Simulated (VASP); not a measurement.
# Co3Ge2 (P-6m2) in VASP: single point with r2SCAN

Aim: the single point of Co3Ge2 with r2SCAN.

Everything below comes from runs of VASP 6.6.1. Logs are shortened: lines on timing, memory, paths and dates and some standing lists are left out, and cuts for length are marked.

## Step 1: The cell of the first run

It takes space group P-6m2 (No. 187, hexagonal). The conventional cell has a = 3.904 Å, b = 3.904 Å, c = 4.838 Å, α = 90.00°, β = 90.00°, γ = 120.00°. Co (site symmetry 3m) has 5 Co at 2.35 to 2.58 Å and 6 Ge at 2.54 to 2.58 Å within 3.1 Å. Co (site symmetry -6m2) has 5 Ge at 2.25 to 2.42 Å and 6 Co at 2.58 Å within 3.0 Å. Ge (site symmetry -6m2) has 8 Co at 2.42 to 2.54 Å and 6 Ge at 3.31 Å within 3.4 Å. Within 3.0 Å of Ge (site symmetry -6m2) lie 9 Co at 2.25 to 2.58 Å.

## Step 2: Single point, r2SCAN, collinear spin, ferromagnetic start

Input file POSCAR:

```
Co3Ge2
1.0
    3.9043423882      0.0000000000      0.0000000000
   -1.9521711941      3.3812596933      0.0000000000
    0.0000000000      0.0000000000      4.8381130116
Co Ge
3 2
Direct
    0.6666666667      0.3333333333      0.2423688295
    0.6666666667      0.3333333333      0.7576311705
    0.0000000000      0.0000000000      0.5000000000
    0.0000000000      0.0000000000      0.0000000000
    0.3333333333      0.6666666667      0.5000000000
```

Input file INCAR.step1:

```
PREC     = Accurate       # precision mode
ENCUT    = 520            # plane-wave cutoff, eV
ISMEAR   = 0              # smearing method
SIGMA    = 0.1            # smearing width, eV
LREAL    = False          # projectors in reciprocal space
LASPH    = True           # aspherical terms in the spheres
NELM     = 150            # most SCF steps
ISPIN    = 2              # spin polarisation
MAGMOM   = 1.53 1.53 0.73 0 0 # initial moments
LMAXMIX  = 4              # l up to which the mixer works
NBANDS   = 40             # bands
GGA      = PE             # functional
ALGO     = Normal         # electronic algorithm
EDIFF    = 1E-4           # SCF threshold, eV
LWAVE    = True           # write WAVECAR
LCHARG   = False          # write CHGCAR
```

Input file INCAR.step2:

```
PREC     = Accurate       # precision mode
ENCUT    = 520            # plane-wave cutoff, eV
EDIFF    = 1E-7           # SCF threshold, eV
ISMEAR   = 0              # smearing method
SIGMA    = 0.1            # smearing width, eV
LREAL    = False          # projectors in reciprocal space
LASPH    = True           # aspherical terms in the spheres
NELM     = 150            # most SCF steps
ALGO     = Normal         # electronic algorithm
ISIF     = 2              # what is computed and relaxed
LWAVE    = False          # write WAVECAR
LCHARG   = False          # write CHGCAR
ISPIN    = 2              # spin polarisation
MAGMOM   = 1.53 1.53 0.73 0 0 # initial moments
LORBIT   = 11             # projections on sites
LMAXMIX  = 4              # l up to which the mixer works
METAGGA  = R2SCAN         # meta-GGA
LMIXTAU  = True         
NBANDS   = 40             # bands
ISTART   = 1
```

Input file KPOINTS:

```
Automatic mesh
0
Gamma
  12 12 8
```

Potentials or basis: VASP PAW PBE potentials, release 64 (Co, Ge_d).

Run with:

```sh
cat potpaw_PBE.64/Co/POTCAR potpaw_PBE.64/Ge_d/POTCAR > POTCAR
cp INCAR.step1 INCAR
mpirun -np 1 vasp_std > vasp.out
cp INCAR.step2 INCAR
mpirun -np 1 vasp_std > vasp.out
```

OUTCAR:

```text
PREC = Accurate
   ENCUT = 520
   EDIFF = 1E-7
   ISMEAR = 0
   LREAL = False
   LASPH = True
   NELM = 150
   ISIF = 2
   ISPIN = 2
   LORBIT = 11
   METAGGA = R2SCAN
   ISTART = 1

 ion  position               nearest neighbor table
   1  0.667  0.333  0.242-   2 2.35   2 2.49   4 2.54   4 2.54   4 2.54   5 2.58   3 2.58   5 2.58
                             3 2.58   3 2.58   5 2.58
   2  0.667  0.333  0.758-   1 2.35   1 2.49   4 2.54   4 2.54   4 2.54   3 2.58   5 2.58   5 2.58
                             3 2.58   3 2.58   5 2.58
   3  0.000  0.000  0.500-   5 2.25   5 2.25   5 2.25   4 2.42   4 2.42   1 2.58   2 2.58   2 2.58
                             1 2.58   2 2.58   1 2.58
   4  0.000  0.000  0.000-   3 2.42   3 2.42   1 2.54   2 2.54   1 2.54   2 2.54   1 2.54   2 2.54

   5  0.333  0.667  0.500-   3 2.25   3 2.25   3 2.25   1 2.58   2 2.58   1 2.58   2 2.58   1 2.58
                             2 2.58

  LATTYP: Found a hexagonal cell.
 ALAT       =     3.9043423882
 C/A-ratio  =     1.2391620741

  Lattice vectors:

 A1 = (   3.9043423882,   0.0000000000,   0.0000000000)
 A2 = (  -1.9521711941,   3.3812596933,   0.0000000000)
 A3 = (   0.0000000000,   0.0000000000,   4.8381130116)

Analysis of symmetry for initial positions (statically):
=====================================================================
 Subroutine PRICEL returns:
 Original cell was already a primitive cell.

 Routine SETGRP: Setting up the symmetry group for a
 hexagonal supercell.

 Subroutine GETGRP returns: Found 12 space group operations
 (whereof 12 operations were pure point group operations)
 out of a pool of 24 trial point group operations.

The static configuration has the point symmetry D_3h.

Analysis of symmetry for dynamics (positions and initial velocities):
=====================================================================
 Subroutine PRICEL returns:
 Original cell was already a primitive cell.

 Routine SETGRP: Setting up the symmetry group for a
 hexagonal supercell.

 Subroutine GETGRP returns: Found 12 space group operations
 (whereof 12 operations were pure point group operations)
 out of a pool of 24 trial point group operations.

The dynamic configuration has the point symmetry D_3h.

Analysis of structural, dynamic, and magnetic symmetry:
=====================================================================
 Subroutine PRICEL returns:
 Original cell was already a primitive cell.

 Routine SETGRP: Setting up the symmetry group for a
 hexagonal supercell.

 Subroutine GETGRP returns: Found 12 space group operations
 (whereof 12 operations were pure point group operations)
 out of a pool of 24 trial point group operations.

The overall configuration has the point symmetry D_3h.

 Subroutine INISYM returns: Found 12 space group operations
 (whereof 12 operations are pure point group operations),
 and found     1 'primitive' translations

----------------------------------------------------------------------------------------

                                     Primitive cell

  volume of cell :      63.8708

  direct lattice vectors                    reciprocal lattice vectors
     3.904342388  0.000000000  0.000000000     0.256125078  0.147873883  0.000000000
    -1.952171194  3.381259693  0.000000000     0.000000000  0.295747766  0.000000000
     0.000000000  0.000000000  4.838113012     0.000000000  0.000000000  0.206692154

  length of vectors
     3.904342388  3.904342388  4.838113012     0.295747766  0.295747766  0.206692154

  position of ions in fractional coordinates (direct lattice)
     0.666666667  0.333333333  0.242368830
     0.666666667  0.333333333  0.757631170
     0.000000000  0.000000000  0.500000000
     0.000000000  0.000000000  0.000000000
     0.333333333  0.666666667  0.500000000

  ion indices of the primitive-cell ions
   primitive index   ion index
                 1           1
                 2           2
                 3           3
                 4           4
                 5           5

----------------------------------------------------------------------------------------

 KPOINTS: Automatic mesh

Automatic generation of k-mesh.
 Grid dimensions read from file:
 generate k-points for:   12   12    8

 Generating k-lattice:

  Cartesian coordinates                     Fractional coordinates (reciprocal lattice)
     0.021343757  0.012322824  0.000000000     0.083333333  0.000000000  0.000000000
     0.000000000  0.024645647  0.000000000     0.000000000  0.083333333  0.000000000
     0.000000000  0.000000000  0.025836519     0.000000000  0.000000000  0.125000000

  Length of vectors
     0.024645647  0.024645647  0.025836519

  Shift w.r.t. Gamma in fractional coordinates (k-lattice)
     0.000000000  0.000000000  0.000000000

 Subroutine IBZKPT returns following result:
 ===========================================

 Found     95 irreducible k-points:

 Following reciprocal coordinates:
            Coordinates               Weight
  0.000000  0.000000  0.000000      1.000000
  0.083333 -0.000000  0.000000      6.000000
  0.166667 -0.000000  0.000000      6.000000
  0.250000 -0.000000  0.000000      6.000000
  0.333333 -0.000000  0.000000      6.000000
  0.416667 -0.000000  0.000000      6.000000
[... 16 lines left out ...]
  0.250000 -0.000000  0.125000     12.000000
  0.333333 -0.000000  0.125000     12.000000
 [... further k-points ...]
   k-points           NKPTS =     95   k-points in BZ     NKDIM =     95   number of bands    NBANDS=     40
   number of dos      NEDOS =    301   number of ions     NIONS =      5
   total plane-waves  NPLWV =  32400
   dimension x,y,z NGX =    30 NGY =   30 NGZ =   36
   dimension x,y,z NGXF=    60 NGYF=   60 NGZF=   72
   ions per type =               3   2
   NGX,Y,Z   is equivalent  to a cutoff of  12.77, 12.77, 12.37 a.u.
   NGXF,Y,Z  is equivalent  to a cutoff of  25.55, 25.55, 24.74 a.u.
 SYSTEM =  unknown system
   PREC   = accura    normal or accurate (medium, high low for compatibility)
   ISTART =      1    job   : 0-new  1-cont  2-samecut
   ICHARG =      0    charge: 1-file 2-atom 10-const
   ISPIN  =      2    spin polarized calculation?
   LNONCOLLINEAR =      F non collinear calculations
   LSORBIT =      F    spin-orbit coupling
   LASPH  =      T    aspherical Exc in radial PAW
   ENCUT  =  520.0 eV  38.22 Ry    6.18 a.u.   7.26  7.26  9.00*2*pi/ulx,y,z
   NELM   =    150;   NELMIN=  2; NELMDL=  0     # of ELM steps
   EDIFF  = 0.1E-06   stopping-criterion for ELM
   LREAL  =      F    real-space projection
   EDIFFG = 0.1E-05   stopping-criterion for IOM
   NSW    =      0    number of steps for IOM
   IBRION =     -1    ionic relax: 0-MD 1-quasi-New 2-CG
   NFREE  =      0    steps in history (QN), initial steepest desc. (CG)
   ISIF   =      2    stress and relaxation
   ISYM   =      2    0-nonsym 1-usesym 2-fastsym
   POTIM  = 0.5000    time-step for ionic-motion
   TEBEG  =    0.0;   TEEND  =   0.0 temperature during run
   PSTRESS=    0.0 pullay stress
   NELECT =      55.0000    total number of electrons
   NUPDOWN=      -1.0000    fix difference up-down
   EMIN   =  10.00;   EMAX   =-10.00  energy-range for DOS
   EFERMI =   0.00;   METHOD = LEGACY
   ISMEAR =     0;   SIGMA  =   0.10  broadening in eV -4-tet -1-fermi 0-gaus
   EFERMI_NEDOS =   21; number of points for ismear=-14 and -15
   IALGO  =     38    algorithm
   IMIX   =      4    mixing-type and parameters
     AMIX     =   0.40;   BMIX     =  1.00
     AMIX_MAG =   1.60;   BMIX_MAG =  1.00
  volume/ion in A,a.u.               =      12.77        86.20
  Fermi-wavevector in a.u.,A,eV,Ry     =   1.557501  2.943250 33.005127  2.425808
  Thomas-Fermi vector in A             =   2.661142
   LORBIT       =     11    0 simple, 1 ext, 2 COOP (PROOUT), +10 PAW based schemes
   METAGGA = R2SCAN    functional components
   LHFCALC =     F    Hartree Fock is set to
   AEXX    =    0.0000 exact exchange contribution
   IVDW    =     0    specifies the selected vdW correction
   LEPSILON=     F    determine dielectric tensor
   LRPA    =     F    only Hartree local field effects (RPA)
 spin polarized calculation
 Gauss-broadening in eV      SIGMA  =   0.10
  energy-cutoff  :      520.00
  volume of cell :       63.87
 maximum number of plane-waves:      1752
 NGX is ok and might be reduce to    30
   NGX = 15   NGY = 15   NGZ = 17

 number of electron      54.9999963 magnetization       2.9063001

 Free energy of the ion-electron system (eV)
  ---------------------------------------------------
  ext. energy  EPLUGINS =         0.00000000
  ---------------------------------------------------
  free energy    TOTEN  =       -67.44731337 eV

  energy without entropy =      -67.42844131  energy(sigma->0) =      -67.43787734

 E-fermi :   9.2028     XC(G=0): -13.9265

 val. band max:        9.1944915370   @ k =   0.2500  -0.0000   0.3750
 cond. band min:       9.2034680000   @ k =   0.2500   0.0833   0.5000
 fundamental gap:      0.0089764630
 Fermi energy:         9.2028130931

 spin component 1

 k-point     1 :       0.0000    0.0000    0.0000
  band No.  band energies     occupation
      1     -16.0906      1.00000
      2     -16.0486      1.00000
      3     -16.0486      1.00000
      4     -15.9775      1.00000
      5     -15.9774      1.00000
      6     -15.8710      1.00000
[... 31 lines left out ...]
     38      19.4613      0.00000
     39      19.4613      0.00000
[... 964 lines left out ...]
     38      19.6309      0.00000
     39      19.8021      0.00000

 [... further k-points ...]

 spin component 2

 k-point     1 :       0.0000    0.0000    0.0000
  band No.  band energies     occupation
      1     -16.1025      1.00000
      2     -16.0636      1.00000
      3     -16.0636      1.00000
      4     -15.9891      1.00000
      5     -15.9891      1.00000
      6     -15.8792      1.00000
[... 31 lines left out ...]
     38      19.6574      0.00000
     39      19.6574      0.00000
[... 964 lines left out ...]
     38      19.7758      0.00000
     39      20.0362      0.00000

 [... further k-points ...]

 [bands above 39 left out]

------------------------ aborting loop because EDIFF is reached ----------------------------------------

  FORCE on cell =-STRESS in cart. coord.  units (eV):
  Direction    XX          YY          ZZ          XY          YZ          ZX
  --------------------------------------------------------------------------------------
  -------------------------------------------------------------------------------------
  Total       -0.0405374     -0.0405374      0.0074144      0.0000000      0.0000000     -0.0000000
  in kB       -1.0168666     -1.0168666      0.1859874      0.0000000      0.0000000     -0.0000000
  external PRESSURE =      -0.6159152 kB  Pullay stress =       0.0000000 kB

 VOLUME and BASIS-vectors are now :
 -----------------------------------------------------------------------------
  energy-cutoff  :      520.00
  volume of cell :       63.87
      direct lattice vectors                 reciprocal lattice vectors
     3.904342388  0.000000000  0.000000000     0.256125078  0.147873883  0.000000000
    -1.952171194  3.381259693  0.000000000     0.000000000  0.295747766  0.000000000
     0.000000000  0.000000000  4.838113012     0.000000000  0.000000000  0.206692154

 POSITION                                       TOTAL-FORCE (eV/Angst)
 -----------------------------------------------------------------------------------
      1.95217      1.12709      1.17261         0.000000      0.000000     -0.011237
      1.95217      1.12709      3.66551         0.000000     -0.000000      0.011237
      0.00000      0.00000      2.41906         0.000000     -0.000000      0.000000
      0.00000      0.00000      0.00000        -0.000000     -0.000000      0.000000
     -0.00000      2.25417      2.41906        -0.000000     -0.000000      0.000000
 -----------------------------------------------------------------------------------
    total drift:                                0.000003     -0.000002     -0.000000

  FREE ENERGIE OF THE ION-ELECTRON SYSTEM (eV)
  ---------------------------------------------------
  free  energy   TOTEN  =       -67.4473133718 eV

  energy  without entropy=      -67.4284413109  energy(sigma->0) =      -67.43787734

 total charge

# of ion       s       p       d       tot
------------------------------------------
    1        0.443   0.526   7.351   8.320
    2        0.443   0.526   7.351   8.320
    3        0.491   0.656   7.547   8.695
    4        1.077   1.224  10.088  12.389
    5        1.105   1.307  10.135  12.547
--------------------------------------------------
tot          3.560   4.239  42.472  50.271

 magnetization (x)

# of ion       s       p       d       tot
------------------------------------------
    1        0.007  -0.005   1.303   1.306
    2        0.007  -0.005   1.303   1.306
    3       -0.005  -0.030   0.592   0.557
    4       -0.003  -0.042  -0.015  -0.060
    5       -0.001  -0.057  -0.013  -0.070
--------------------------------------------------
tot          0.006  -0.138   3.171   3.039
```

Wall time 37 min (1 thread of Oxide Virtual Turin-like, shared host); peak memory 0.43 GiB.

What came out:

* Free energy: -67.4473 eV
* Pressure: -0.1 GPa
* Largest force: 0.011 eV/Å
* Net moment: 2.91 μB per cell
* Site moments: Co +1.31, +0.56 (each value once); Ge -0.06, -0.07 μB
* Valence electrons inside the program's atomic spheres: Co 8.32, 8.70 (each value once); Ge 12.39, 12.55

Forces in eV/Å, atoms in the order of the input:
```
Co   0.000  0.000 -0.011
Co   0.000  0.000  0.011
Co   0.000  0.000  0.000
Ge   0.000  0.000  0.000
Ge   0.000  0.000  0.000
```

Caveat: the PAW data sets were made with another functional, which shifts forces and pressure a little.
